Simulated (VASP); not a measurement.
# Mo3Os (Pm-3n) in VASP: further runs, part 2 of 2

VASP 6.6.1. The steps go on from the part before.

## 4. Single point, r2SCAN

This run uses another cell than the first one, of 15.04 Å³/atom.

POSCAR

```
Mo3Os
1.0
    4.9367338300      0.0000000000      0.0000000000
    0.0000000000      4.9367338300      0.0000000000
    0.0000000000      0.0000000000      4.9367338300
Mo Os
6 2
Direct
    0.2500000000      0.0000000000      0.5000000000
    0.5000000000      0.7500000000      0.0000000000
    0.7500000000      0.0000000000      0.5000000000
    0.5000000000      0.2500000000      0.0000000000
    0.0000000000      0.5000000000      0.7500000000
    0.0000000000      0.5000000000      0.2500000000
    0.0000000000      0.0000000000      0.0000000000
    0.5000000000      0.5000000000      0.5000000000
```

INCAR.step1

```
ALGO = Normal
EDIFF = 1E-4
ENCUT = 520
GGA = PE
ISMEAR = -1
LASPH = T
LCHARG = F
LREAL = F
LWAVE = T
NBANDS = 60
NELM = 100
PREC = Accurate
SIGMA = 0.1
```

INCAR.step2

```
ALGO = Normal
EDIFF = 1E-6
ENCUT = 520
ISIF = 2
ISMEAR = -1
ISTART = 1
LASPH = T
LCHARG = T
LELF = T
LMIXTAU = T
LREAL = F
LVHAR = T
LWAVE = F
METAGGA = R2SCAN
NBANDS = 60
NELM = 100
PREC = Accurate
SIGMA = 0.1
```

KPOINTS

```
k-points
0
Gamma
  7 7 7
```

Potentials or basis: VASP PAW PBE potentials, release 64 (Mo_sv, Os).

Started as:

```bash
cat potpaw_PBE.64/Mo_sv/POTCAR potpaw_PBE.64/Os/POTCAR > POTCAR
cp INCAR.step1 INCAR
mpirun -np 1 vasp_std > vasp.out
cp INCAR.step2 INCAR
mpirun -np 1 vasp_std > vasp.out
```

OUTCAR:

```text
EDIFF = 1E-6
   ENCUT = 520
   ISIF = 2
   ISMEAR = -1
   ISTART = 1
   LASPH = T
   LREAL = F
   METAGGA = R2SCAN
   NELM = 100
   PREC = Accurate

 ion  position               nearest neighbor table
   1  0.250  0.000  0.500-   3 2.47   3 2.47   8 2.76   7 2.76   8 2.76   7 2.76   4 3.02   2 3.02
                             4 3.02   5 3.02   5 3.02   6 3.02   6 3.02   2 3.02
   2  0.500  0.750  0.000-   4 2.47   4 2.47   8 2.76   8 2.76   7 2.76   7 2.76   1 3.02   1 3.02
                             3 3.02   5 3.02   6 3.02   5 3.02   6 3.02   3 3.02
   3  0.750  0.000  0.500-   1 2.47   1 2.47   8 2.76   7 2.76   8 2.76   7 2.76   4 3.02   2 3.02
                             4 3.02   5 3.02   5 3.02   6 3.02   6 3.02   2 3.02
   4  0.500  0.250  0.000-   2 2.47   2 2.47   8 2.76   8 2.76   7 2.76   7 2.76   3 3.02   1 3.02
                             3 3.02   5 3.02   6 3.02   5 3.02   6 3.02   1 3.02
   5  0.000  0.500  0.750-   6 2.47   6 2.47   8 2.76   7 2.76   7 2.76   8 2.76   3 3.02   4 3.02
                             1 3.02   3 3.02   1 3.02   2 3.02   4 3.02   2 3.02
   6  0.000  0.500  0.250-   5 2.47   5 2.47   8 2.76   7 2.76   7 2.76   8 2.76   3 3.02   4 3.02
                             1 3.02   3 3.02   1 3.02   2 3.02   4 3.02   2 3.02
   7  0.000  0.000  0.000-   1 2.76   2 2.76   3 2.76   4 2.76   5 2.76   6 2.76   1 2.76   3 2.76
                             5 2.76   6 2.76   2 2.76   4 2.76
   8  0.500  0.500  0.500-   1 2.76   2 2.76   3 2.76   4 2.76   5 2.76   6 2.76   2 2.76   4 2.76
                             1 2.76   3 2.76   5 2.76   6 2.76

  LATTYP: Found a simple cubic cell.
 ALAT       =     4.9367338300

  Lattice vectors:

 A1 = (   4.9367338300,   0.0000000000,   0.0000000000)
 A2 = (   0.0000000000,   4.9367338300,   0.0000000000)
 A3 = (   0.0000000000,   0.0000000000,   4.9367338300)

Analysis of symmetry for initial positions (statically):
=====================================================================
 Subroutine PRICEL returns:
 Original cell was already a primitive cell.

 Routine SETGRP: Setting up the symmetry group for a
 simple cubic supercell.

 Subroutine GETGRP returns: Found 48 space group operations
 (whereof 24 operations were pure point group operations)
 out of a pool of 48 trial point group operations.

The static configuration has the point symmetry T_h .
 The point group associated with its full space group is O_h .

Analysis of symmetry for dynamics (positions and initial velocities):
=====================================================================
 Subroutine PRICEL returns:
 Original cell was already a primitive cell.

 Routine SETGRP: Setting up the symmetry group for a
 simple cubic supercell.

 Subroutine GETGRP returns: Found 48 space group operations
 (whereof 24 operations were pure point group operations)
 out of a pool of 48 trial point group operations.

The dynamic configuration has the point symmetry T_h .
 The point group associated with its full space group is O_h .

 Subroutine INISYM returns: Found 48 space group operations
 (whereof 24 operations are pure point group operations),
 and found     1 'primitive' translations

----------------------------------------------------------------------------------------

                                     Primitive cell

  volume of cell :     120.3148

  direct lattice vectors                    reciprocal lattice vectors
     4.936733830  0.000000000  0.000000000     0.202563078  0.000000000  0.000000000
     0.000000000  4.936733830  0.000000000     0.000000000  0.202563078  0.000000000
[... 76 lines left out ...]
   total plane-waves  NPLWV =  64000
   dimension x,y,z NGX =    40 NGY =   40 NGZ =   40
   dimension x,y,z NGXF=    80 NGYF=   80 NGZF=   80
   ions per type =               6   2
   NGX,Y,Z   is equivalent  to a cutoff of  13.47, 13.47, 13.47 a.u.
   NGXF,Y,Z  is equivalent  to a cutoff of  26.94, 26.94, 26.94 a.u.
 SYSTEM =  unknown system
   PREC   = accura    normal or accurate (medium, high low for compatibility)
   ISTART =      1    job   : 0-new  1-cont  2-samecut
   ICHARG =      0    charge: 1-file 2-atom 10-const
   ISPIN  =      1    spin polarized calculation?
   LNONCOLLINEAR =      F non collinear calculations
   LSORBIT =      F    spin-orbit coupling
   LASPH  =      T    aspherical Exc in radial PAW
   ENCUT  =  520.0 eV  38.22 Ry    6.18 a.u.   9.18  9.18  9.18*2*pi/ulx,y,z
   NELM   =    100;   NELMIN=  2; NELMDL=  0     # of ELM steps
   EDIFF  = 0.1E-05   stopping-criterion for ELM
   LREAL  =      F    real-space projection
   EDIFFG = 0.1E-04   stopping-criterion for IOM
   NSW    =      0    number of steps for IOM
   IBRION =     -1    ionic relax: 0-MD 1-quasi-New 2-CG
   NFREE  =      0    steps in history (QN), initial steepest desc. (CG)
   ISIF   =      2    stress and relaxation
   ISYM   =      2    0-nonsym 1-usesym 2-fastsym
   POTIM  = 0.5000    time-step for ionic-motion
   TEBEG  =    0.0;   TEEND  =   0.0 temperature during run
   PSTRESS=    0.0 pullay stress
   NELECT =     100.0000    total number of electrons
   NUPDOWN=      -1.0000    fix difference up-down
   EMIN   =  10.00;   EMAX   =-10.00  energy-range for DOS
   EFERMI =   0.00;   METHOD = LEGACY
   ISMEAR =    -1;   SIGMA  =   0.10  broadening in eV -4-tet -1-fermi 0-gaus
   EFERMI_NEDOS =   21; number of points for ismear=-14 and -15
   IALGO  =     38    algorithm
   IMIX   =      4    mixing-type and parameters
     AMIX     =   0.40;   BMIX     =  1.00
     AMIX_MAG =   1.60;   BMIX_MAG =  1.00
  volume/ion in A,a.u.               =      15.04       101.49
  Fermi-wavevector in a.u.,A,eV,Ry     =   1.539224  2.908711 32.235060  2.369210
  Thomas-Fermi vector in A             =   2.645482
   LORBIT       =      0    0 simple, 1 ext, 2 COOP (PROOUT), +10 PAW based schemes
   METAGGA = R2SCAN    functional components
   LHFCALC =     F    Hartree Fock is set to
   AEXX    =    0.0000 exact exchange contribution
   IVDW    =     0    specifies the selected vdW correction
   LEPSILON=     F    determine dielectric tensor
   LRPA    =     F    only Hartree local field effects (RPA)
 non-spin polarized calculation
  energy-cutoff  :      520.00
  volume of cell :      120.31
 maximum number of plane-waves:      3251
 NGX is ok and might be reduce to    40
   NGX = 19   NGY = 19   NGZ = 19

 number of electron      99.9999994 magnetization

 Free energy of the ion-electron system (eV)
  ---------------------------------------------------
  ext. energy  EPLUGINS =         0.00000000
  ---------------------------------------------------
  free energy    TOTEN  =      -262.54656423 eV

  energy without entropy =     -262.31896668  energy(sigma->0) =     -262.43276545

 E-fermi :  11.9331     XC(G=0): -14.8740

 val. band max:       11.8423478115   @ k =   0.1429   0.0000   0.0000
 cond. band min:      11.9411968155   @ k =   0.4286   0.4286   0.4286
 fundamental gap:      0.0988490041
 Fermi energy:        11.9330731128

 k-point     1 :       0.0000    0.0000    0.0000
  band No.  band energies     occupation
      1     -51.3177      2.00000
      2     -51.2051      2.00000
      3     -51.2051      2.00000
      4     -50.8805      2.00000
      5     -50.8805      2.00000
      6     -50.8805      2.00000
[... 1249 lines left out ...]
     59      13.8475      0.00000
     60      14.1985      0.00000

------------------------ aborting loop because EDIFF is reached ----------------------------------------

  FORCE on cell =-STRESS in cart. coord.  units (eV):
  Direction    XX          YY          ZZ          XY          YZ          ZX
  --------------------------------------------------------------------------------------
  -------------------------------------------------------------------------------------
  Total        5.6735151      5.6735151      5.6735151     -0.0000000      0.0000000      0.0000000
  in kB       75.5515988     75.5515988     75.5515988     -0.0000000      0.0000000      0.0000000
  external PRESSURE =      75.5515988 kB  Pullay stress =       0.0000000 kB

 VOLUME and BASIS-vectors are now :
 -----------------------------------------------------------------------------
  energy-cutoff  :      520.00
  volume of cell :      120.31
      direct lattice vectors                 reciprocal lattice vectors
     4.936733830  0.000000000  0.000000000     0.202563078  0.000000000  0.000000000
     0.000000000  4.936733830  0.000000000     0.000000000  0.202563078  0.000000000
     0.000000000  0.000000000  4.936733830     0.000000000  0.000000000  0.202563078

 POSITION                                       TOTAL-FORCE (eV/Angst)
 -----------------------------------------------------------------------------------
      1.23418      0.00000      2.46837         0.000000      0.000000     -0.000000
      2.46837      3.70255      0.00000        -0.000000      0.000000     -0.000000
      3.70255      0.00000      2.46837        -0.000000      0.000000      0.000000
      2.46837      1.23418      0.00000         0.000000     -0.000000      0.000000
      0.00000      2.46837      3.70255        -0.000000     -0.000000      0.000000
      0.00000      2.46837      1.23418         0.000000     -0.000000     -0.000000
      0.00000      0.00000      0.00000        -0.000000     -0.000000      0.000000
      2.46837      2.46837      2.46837        -0.000000     -0.000000      0.000000
 -----------------------------------------------------------------------------------
    total drift:                                0.000000     -0.000000      0.000000

  FREE ENERGIE OF THE ION-ELECTRON SYSTEM (eV)
  ---------------------------------------------------
  free  energy   TOTEN  =      -262.5465642256 eV

  energy  without entropy=     -262.3189666753  energy(sigma->0) =     -262.43276545
```

Wall time 14 min (1 thread of Intel Xeon 8259CL, shared host); peak memory 0.32 GiB.

What came out:

- Free energy: -262.5466 eV
- Pressure: 7.6 GPa
- Band gap on the k mesh: zero (bands 50 and 51 overlap by 0.68 eV)

Caveat: the cell stands under pressure; the PAW data sets were made with another functional, which shifts forces and pressure a little; spin-orbit coupling is left out, which moves the levels of the heavy elements.

## 5. Summary

```tsv
cell	gap on the mesh (eV)	pressure (GPa)
a = 4.869 Å, 8 atoms	none	23.0
a = 4.903 Å, 8 atoms	none	14.9
a = 4.937 Å, 8 atoms	none	7.6
```

Alike in all rows: task single point; level r2SCAN; potentials or basis VASP PAW PBE potentials, release 64 (Mo_sv, Os); no spin polarisation; k mesh 7 × 7 × 7; cutoff (eV) 520; smearing fermi-dirac 0.1 eV.

Caveats: the cell stands under pressure; the PAW data sets were made with another functional, which shifts forces and pressure a little; spin-orbit coupling is left out, which moves the levels of the heavy elements.

Total energies depend on the potentials used, so only differences within one code and one set of settings carry meaning.

The gap in the log of VASP goes by the Fermi energy; the results here count the filled bands.